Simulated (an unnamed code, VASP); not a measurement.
# Mn3GaC in two plane-wave programs, part 2 of 3

One calculation is typed for both programs; each brings its own data sets and cutoff. How far apart do they land? The cell is taken from a series of VASP runs on this material, whose earlier steps may have relaxed, scaled or displaced it; both programs get it as it stands.

VASP 6.6.1 and the unnamed code.

So far: Set-up; VASP: relaxation of cell and atoms, r2SCAN.

## (3) the unnamed code: relaxation of cell and atoms, r2SCAN

Level of this step: the unnamed code beside VASP: Kohn-Sham DFT, plane waves, r2SCAN (unnamed code).

The unnamed code runs on its default PAW (the set named soft_2) files.

The same cell, functional, mesh and smearing now go to the unnamed code, which takes its cutoff from its data sets.

input.yaml

```yaml
crystal:
  lattice:
    - [4.0213868341, 0.0, 0.0]
    - [0.0, 3.9958027941, 0.0]
    - [0.0, 0.0, 4.0213868341]
  atoms:
    - { symbol: Ga, position: [0.0, 0.0, 0.0] }
    - { symbol: Mn, position: [0.5, 0.5, 0.0], spin: 4.0 }
    - { symbol: Mn, position: [0.5, 0.0, 0.5], spin: -4.0 }
    - { symbol: Mn, position: [0.0, 0.5, 0.5], spin: 4.0 }
    - { symbol: C, position: [0.5, 0.5, 0.5] }
hamiltonian:
  xc: r2scan
  pseudopotentials: { kind: paw }
magnetization:
  spin_polarized: true
kpoints:
  mp_grid: { grid: [8, 8, 8] }
scf:
  occupations: { method: methfessel_paxton, width: 0.15 }
relax:
  f_tol: 0.01
  max_steps: 60
  cell: { stress_tol: 0.05 }
output:
  forces: true
  stress: true
```

Run with:

```sh
$ dft run input.yaml --threads 4 --pin off --max-ram 9216MiB --backend cpu --events-out ev --progress --plain --runs-dir out
```

Numbers of over 12 decimals in the logs are rounded to 6 here.

Log:

```text
Engine: dft, aarch64-unknown-linux-gnu
Pseudopotentials: kind: paw
Pseudopotential: Ga, paw, valence charge 13, recommended cutoff 500 eV (meta_gga), Ga.paw
Pseudopotential: Mn, paw, valence charge 15, recommended cutoff 500 eV (meta_gga), Mn.paw
Pseudopotential: C, paw, valence charge 4, recommended cutoff 500 eV (meta_gga), C.paw
Functional definition: r2SCAN
  parameter k0 = 0.174
  parameter k1 = 0.065
  parameter a1 = 4.9479
  exchange = r2scan_x(k0 = k0, k1 = k1, a1 = a1)
  correlation = r2scan_c
Crystal: 5 atoms, lattice volume = 64.618 Å³
Basis set: ecut = 500 eV, 1647 PW (Γ), exchange–correlation on 120×120×120 points (64 copies of the dense FFT grid, shifted against one another)
Bands: 45, of which v1, the nominal top of the filled ones, is band 31 counted from 1 (30 counted from 0)
Symmetry: 16 space group operations
Space group: P4/mmm (ITA 123), of the structure as read, at distance tolerance 4.0e-5 Å
Magnetic group: BNS 123.339 (UNI 999), of the structure as read, at distance tolerance 4.0e-5 Å
k-points: 75 of 512
Non-local potential: Ga, projectors of the file, l = 0: 2, l = 1: 2, l = 2: 3, l = 3: 1
Non-local potential: Mn, projectors of the file, l = 0: 3, l = 1: 2, l = 2: 3, l = 3: 1
Non-local potential: C, projectors of the file, l = 0: 2, l = 1: 2, l = 2: 1
PAW form: soft (Blöchl's): semilocal exchange-correlation on the pseudo side does not see the compensation charge
PAW frozen core: Ga, regenerated for the run's functional (the file was generated under x = pbe(κ = 0.804, μ = 0.219515), c = pbe(β = 0.066725))
PAW frozen core: Mn, regenerated for the run's functional (the file was generated under x = pbe(κ = 0.804, μ = 0.219515), c = pbe(β = 0.066725))
PAW frozen core: C, regenerated for the run's functional (the file was generated under x = pbe(κ = 0.804, μ = 0.219515), c = pbe(β = 0.066725))
PAW one-centre angular grid: Ga, 590 points (default); XC on 160 Gauss nodes
PAW one-centre angular grid: Mn, 590 points (default); XC on 160 Gauss nodes
PAW one-centre angular grid: C, 302 points (default); XC on 239 of its mesh's 2573 points in the sphere
Initial density: superposition of atomic densities (chi_scale 0.1, normalization cell, long waves kept (reshape's long-wave potential 0.01 eV rms))
Starting moments: Σ|m| = 12 μB on 3 of 5 sites
Initial wavefunctions: pseudopotential atomic-orbital guess
Functional: x = r2scan, c = r2scan; τ floored in thin density (d = 2e-4 eV/Å³)
SCF iter   1: F=—  HF=-15753.731452 eV  |F-HF|=—  |Δ(HF+E_count)|=         —  Δρ=3.88e-2 (↑3.67e-2 ↓3.88e-2)  dr2=4.85e0  dr2_τ=1.50e-1  dr2_m=1.61e-1  M=3.730 μB ∫|m|=11.568 μB  β_m=1.00  ethr=3.10e-3  ⟨swp⟩=5.2  Hψ=22342  notcnv=0  defer=62
Mixer restart at iter 1: flushing history
preconditioner: auto → Kerker (q_TF=auto, 2.710 Å⁻¹)  [metal: Δε(μ)=0.012 eV  Ē_g=12.059 eV  σ=0.150 eV  W_gap=0.04  n_scr=18 (ndim 8)  ℏωp=28.5 eV  f_vac=0.000  D(μ)=2.64/eV (n_scr^D=26)]
spin=Collinear: Kerker preconditioning applied to the charge; magnetization (m = ρ↑ − ρ↓) channel mixes plain (no charge-response kernel on spin).
SCF iter   2: F=—  HF=-15753.689388 eV  |F-HF|=—  |Δ(HF+E_count)|=   4.21e-2  Δρ=2.21e-2 (↑2.21e-2 ↓2.19e-2)  dr2=2.02e0  dr2_τ=1.06e-2  dr2_m=1.49e-2  M=3.687 μB ∫|m|=11.708 μB  β_m=1.00  ethr=3.10e-3  ⟨swp⟩=2.0  Hψ=11286  notcnv=0  defer=904  κ⁻¹=1.0e0(r=1)
SCF iter   3: F=—  HF=-15753.994128 eV  |F-HF|=—  |Δ(HF+E_count)|=   3.05e-1  Δρ=1.41e-2 (↑1.30e-2 ↓1.41e-2)  dr2=5.51e-1  dr2_τ=5.67e-3  dr2_m=9.53e-3  M=3.648 μB ∫|m|=11.677 μB  β_m=1.00  ethr=3.10e-3  ⟨swp⟩=2.0  Hψ=9056  notcnv=0  defer=903  κ⁻¹=1.1e-1(r=2)
SCF iter   4: F=—  HF=-15754.377461 eV  |F-HF|=—  |Δ(HF+E_count)|=   3.83e-1  Δρ=8.79e-3 (↑8.43e-3 ↓8.79e-3)  dr2=2.41e-1  dr2_τ=1.55e-3  dr2_m=2.90e-3  M=3.631 μB ∫|m|=11.536 μB  β_m=1.00  ethr=8.89e-4  ⟨swp⟩=2.0  Hψ=8635  notcnv=0  defer=890  κ⁻¹=2.3e-2(r=3)
SCF iter   5: F=—  HF=-15754.570269 eV  |F-HF|=—  |Δ(HF+E_count)|=         —  Δρ=5.40e-3 (↑5.11e-3 ↓5.40e-3)  dr2=4.93e-2  dr2_τ=3.36e-4  dr2_m=6.45e-3  M=3.614 μB ∫|m|=11.218 μB  β_m=1.00  ethr=3.89e-4  ⟨swp⟩=2.1  Hψ=10090  notcnv=0  defer=887
Mixer restart at iter 5: flushing history
SCF iter   6: F=—  HF=-15754.561761 eV  |F-HF|=—  |Δ(HF+E_count)|=   8.51e-3  Δρ=3.18e-3 (↑3.18e-3 ↓3.15e-3)  dr2=3.53e-2  dr2_τ=1.31e-4  dr2_m=8.62e-5  M=3.618 μB ∫|m|=11.213 μB  β_m=1.00  ethr=7.95e-5  ⟨swp⟩=2.0  Hψ=8518  notcnv=0  defer=873  κ⁻¹=1.0e0(r=1)
SCF iter   7: F=—  HF=-15754.568338 eV  |F-HF|=—  |Δ(HF+E_count)|=   6.58e-3  Δρ=1.82e-3 (↑1.82e-3 ↓1.82e-3)  dr2=1.57e-2  dr2_τ=3.70e-5  dr2_m=1.96e-5  M=3.621 μB ∫|m|=11.210 μB  β_m=1.00  ethr=5.70e-5  ⟨swp⟩=2.0  Hψ=7943  notcnv=0  defer=878  κ⁻¹=3.0e-1(r=2)
SCF iter   8: F=—  HF=-15754.568585 eV  |F-HF|=—  |Δ(HF+E_count)|=   2.47e-4  Δρ=8.40e-4 (↑8.06e-4 ↓8.40e-4)  dr2=2.60e-3  dr2_τ=8.89e-6  dr2_m=8.05e-6  M=3.626 μB ∫|m|=11.205 μB  β_m=1.00  ethr=2.53e-5  ⟨swp⟩=2.0  Hψ=12614  notcnv=0  defer=879  κ⁻¹=1.2e-2(r=3)
SCF iter   9: F=—  HF=-15754.569516 eV  |F-HF|=—  |Δ(HF+E_count)|=   9.31e-4  Δρ=5.81e-4 (↑5.49e-4 ↓5.81e-4)  dr2=9.15e-4  dr2_τ=1.01e-5  dr2_m=2.53e-6  M=3.627 μB ∫|m|=11.205 μB  β_m=1.00  ethr=4.19e-6  ⟨swp⟩=1.8  Hψ=7125  notcnv=0  defer=879  κ⁻¹=3.9e-3(r=4)
[...]
SCF iter  15: F=—  HF=-15754.553801 eV  |F-HF|=—  |Δ(HF+E_count)|=   5.24e-6  S|Δr|=    0.00e0  Δρ=2.55e-5 (↑2.43e-5 ↓2.55e-5)  dr2=1.73e-6  dr2_τ=1.67e-8  dr2_m=1.62e-8  M=3.633 μB ∫|m|=11.220 μB  β_m=1.20  ethr=9.97e-9  ⟨swp⟩=2.0  Hψ=10534  notcnv=0  defer=879  κ⁻¹=1.4e-2(r=4)
SCF iter  16: F=—  HF=-15754.553801 eV  |F-HF|=—  |Δ(HF+E_count)|=   2.15e-7  S|Δr|=    0.00e0  Δρ=1.54e-5 (↑1.43e-5 ↓1.54e-5)  dr2=3.91e-7  dr2_τ=6.35e-9  dr2_m=8.78e-9  M=3.633 μB ∫|m|=11.220 μB  β_m=1.20  ethr=2.80e-9  ⟨swp⟩=2.1  Hψ=8250  notcnv=0  defer=879  κ⁻¹=5.1e-3(r=5)
SCF iter  17: F=—  HF=-15754.553801 eV  |F-HF|=—  |Δ(HF+E_count)|=   1.31e-7  S|Δr|=    0.00e0  Δρ=9.45e-6 (↑9.45e-6 ↓9.35e-6)  dr2=9.56e-8  dr2_τ=1.81e-9  dr2_m=2.77e-9  M=3.633 μB ∫|m|=11.220 μB  β_m=1.20  ethr=1.61e-10  ⟨swp⟩=3.0  Hψ=21614  notcnv=0  κ⁻¹=1.2e-3(r=6)
SCF iter  18: F=-15754.553801 eV  HF=-15754.553801 eV  |F-HF|=6.98e-8  |Δ(HF+E_count)|=   2.21e-7  S|Δr|=    0.00e0  Δρ=6.02e-6 (↑6.02e-6 ↓5.42e-6)  dr2=3.39e-8  dr2_τ=5.01e-10  dr2_m=8.75e-10  M=3.632 μB ∫|m|=11.220 μB  ethr=1.54e-10  ⟨swp⟩=4.0  Hψ=21156  notcnv=0
SCF 1 converged in 18 iterations: F = -15754.553801 eV  dr2 = 3.39e-8
  greatest PAW one-centre occupation: 1.003 electrons in one spin orbital (limit 2), on the Mn atom at site 1 (counted from 0), in its partial waves of l = 1
relax step   1: F+E_penalty+E_count = -15754.55380106 eV  Δ(F+E_penalty+E_count) = +0.000e0 eV  max|allowed force component| = 6.058e-29 eV/Å  Δτ_max = 0.0000 Å  P = -0.317 GPa  Ω = 64.618 Å³  (18 SCF iters, dr2 threshold 1.00e-7 eV, accepted)
[...]
relax step   2: F+E_penalty+E_count = -15754.55402916 eV  Δ(F+E_penalty+E_count) = -2.281e-4 eV  max|allowed force component| = 1.136e-29 eV/Å  Δτ_max = 0.0000 Å  P = -0.163 GPa  Ω = 64.516 Å³  energy of the carried Pulay correction = +7.415e-5 eV  (6 SCF iters, dr2 threshold 2.95e-7 eV, accepted)
[...]
relax step   3: F+E_penalty+E_count = -15754.55416394 eV  Δ(F+E_penalty+E_count) = -1.348e-4 eV  max|allowed force component| = 7.163e-29 eV/Å  Δτ_max = 0.0000 Å  P = +0.001 GPa  Ω = 64.408 Å³  energy of the carried Pulay correction = +1.532e-4 eV  (8 SCF iters, dr2 threshold 8.92e-8 eV, accepted)
[...]
relax step   4: F+E_penalty+E_count = -15754.55401581 eV  Δ(F+E_penalty+E_count) = +1.481e-4 eV  max|allowed force component| = 1.155e-28 eV/Å  Δτ_max = 0.0000 Å  P = +0.000 GPa  Ω = 64.408 Å³  stress off target by 1.16e-3 GPa  SCF on the basis re-selected at this cell (its energy is not comparable with the rows above)  (7 SCF iters)
basis re-selected at this cell: Δ(F+E_penalty+E_count) = +1.481e-4 eV, ΔP = -0.001 GPa vs the last step (what re-selecting the basis moved, of the pressure what is left beyond the Pulay correction that the steps carried, after the strain that the cell walked since its last selection, with what the two solves' SCF thresholds leave and, on support functions, any second-order correction that the steps lacked; it is no m [...]
SCF converged after 7 iterations
Stability not checked: this state was not tested for a lower state beside it, because cold or Methfessel-Paxton smearing, or corrected tetrahedra, fill the levels in a way that the test cannot read (fill_not_monotonic; see scf.lower_state_search)
Magnetization: 3.6249 μB (32.8124 up, 29.1876 down)
Absolute magnetization: 11.1919 μB (∫|ρ↑−ρ↓|, with the PAW one-centre terms)
Spin contamination: 3.5353 ħ² per cell (⟨S²⟩ above its minimum at these occupations)
Per-site moments (μB) at R_I (Å): [(-0.086528, 1.167907), (3.136160, 0.828594), (-2.962307, 0.823066), (3.136160, 0.828594), (-0.060972, 0.823066)]
Free energy (F): -15754.554016 eV
Harris-Foulkes:  -15754.554016 eV  (|F-HF|=2.18e-11)
Internal energy: -15754.552184 eV  (E = F + TS)
E sigma→0 (E₀):  -15754.553558 eV
Entropy (-TS):   -0.001832 eV (-0.366 meV/atom)
Fermi energy:    14.306704 eV
Step filling:    the computed levels leave a gap of 0.0006 eV = 0.0 smearing widths at the electron count; against every level under it full and every level over it empty, smearing changes F+E_penalty+E_count by -0.410 meV and its σ→0 estimate by +0.048 meV
--- Per-component energies (eV) ---
  E_band       = -771.832903
  E_kinetic    = 1113.424040
  E_local      = -7572.475494  (includes V_loc(G=0)·N_el)
  E_nonlocal   = 1194.264696
  E_hartree    = 3222.320325
  E_xc         = -437.473477
  E_vxc        = -607.561641  (∫ρ·V_xc dr)
  E_paw        = -6041.865002  (= ΣΔE_a)
  E_vpaw       = -1383.957467  (= ΣTr[D̂ρ^β])
  E_aug_tail   = -0.000044  (compensation charges beyond the density's cutoff)
  E_vtau       = 39.832682  (kinetic-family band-sum trace: ∫τ·v_τ [+ j·A + Jᵃ·Aᵃ] dr)
  E_ewald      = -7231.220254
  E_core_change = -1.526973  (= ΣΔE_core)
  E_smearing   = -0.001832  (= −TS)
  E_closure    = 0.000000  (closes the sum)
  Σ components = -15754.554016   (vs F -15754.554016, Δ=0.00e0)
--- Forces (eV/Å), atoms counted from 1 ---
  atom   1  Ga     0.00000000     0.00000000     0.00000000
  atom   2  Mn    -0.00000000     0.00000000     0.00000000
  atom   3  Mn     0.00000000     0.00000000     0.00000000
  atom   4  Mn    -0.00000000     0.00000000    -0.00000000
  atom   5  C     -0.00000000    -0.00000000     0.00000000
  max |Σ_I F_I| component: 1.80e-28 eV/Å
--- Stress (GPa, compression-positive) ---
       -0.000522       0.000000       0.000000
        0.000000       0.001162      -0.000000
        0.000000      -0.000000      -0.000522
  P = ⅓ Tr σ = 0.0000 GPa (0.000 kbar)
--- Relaxed structure (3 steps of the walk, 3 accepted, 1 SCFs on fresh bases) ---
  F+E_penalty+E_count = -15754.55401581 eV   max|allowed force component| = 1.155e-28 eV/Å   (the final SCF, on the basis selected at the relaxed cell)
  cell:  # Å, volume = 64.4075 Å³
    - [4.017427, 0, 0]
    - [0, 3.990625, -2.5294495185471916e-19]
    - [0, -2.5456448967966e-19, 4.017427]
  atoms:
    - { symbol: Ga, position: [0, 0, 0] }
    - { symbol: Mn, position: [0.500000, 0.5, 0] }
    - { symbol: Mn, position: [0.500000, 0.0, 0.500000] }
    - { symbol: Mn, position: [0, 0.5, 0.500000] }
    - { symbol: C, position: [0.500000, 0.5, 0.500000] }
```

The job ended after 60 s (4 threads of Arm Neoverse V1, shared host; peak memory 0.84 GiB).

## (4) Comparison

Known differences besides the potentials themselves: VASP keeps PBE cores, the unnamed code makes them for the functional; both relaxations stop at a tolerance, which leaves soft axes loose, and VASP keeps its plane-wave basis; the data sets hold 62 valence electrons in the unnamed code (default PAW (the set named soft_2) files) and 56 in VASP; the cutoff is 500 eV in the unnamed code and 520 eV in VASP; the unnamed code adds a Pulay correction to the stress that steers its cell, VASP none; site moments are counted in spheres of each program's own size. Total energies have different zeros and are not compared.

The two programs side by side:

| quantity | unnamed code | VASP | difference |
| --- | --- | --- | --- |
| volume (Å³) | 64.41 | 64.63 | -0.35 % |
| edge a after relaxation, in the typed setting (Å) | 4.017 | 4.022 | -0.11 % |
| edge b after relaxation, in the typed setting (Å) | 3.991 | 3.996 | -0.13 % |
| total moment (μB) | 3.62 | 3.63 | -0.01 |
| moment on Mn2 (μB) | 3.14 | 3.55 | -0.41 |
| moment on Mn4 (μB) | 3.14 | 3.55 | -0.41 |
| moment on Mn3 (μB) | -2.96 | -3.38 | +0.42 |
| moment on Ga1 (μB) | -0.09 | -0.08 | 0.00 |
| moment on C5 (μB) | -0.06 | -0.06 | 0.00 |

The walks stopped with 0.00 GPa left in the unnamed code and 0.03 GPa in VASP; each walk ends within a tolerance, so the volume difference is uncertain by about these residues over the bulk modulus, most in soft cells.

(Continued in part 3 of 3.)

[Lines on the potential files, build, host, timing and source positions are cut from VASP's logs without a mark.]

[Logs are printed without paths, hosts, clocks, repeated set-up lines and the standing remarks that a program may print on its own settings, such as how far it seeks lower states.]

[Hosts, paths, dates, database ids (printed as entryN), source tags and the programs' standing remarks are cut or masked in the printed files.]
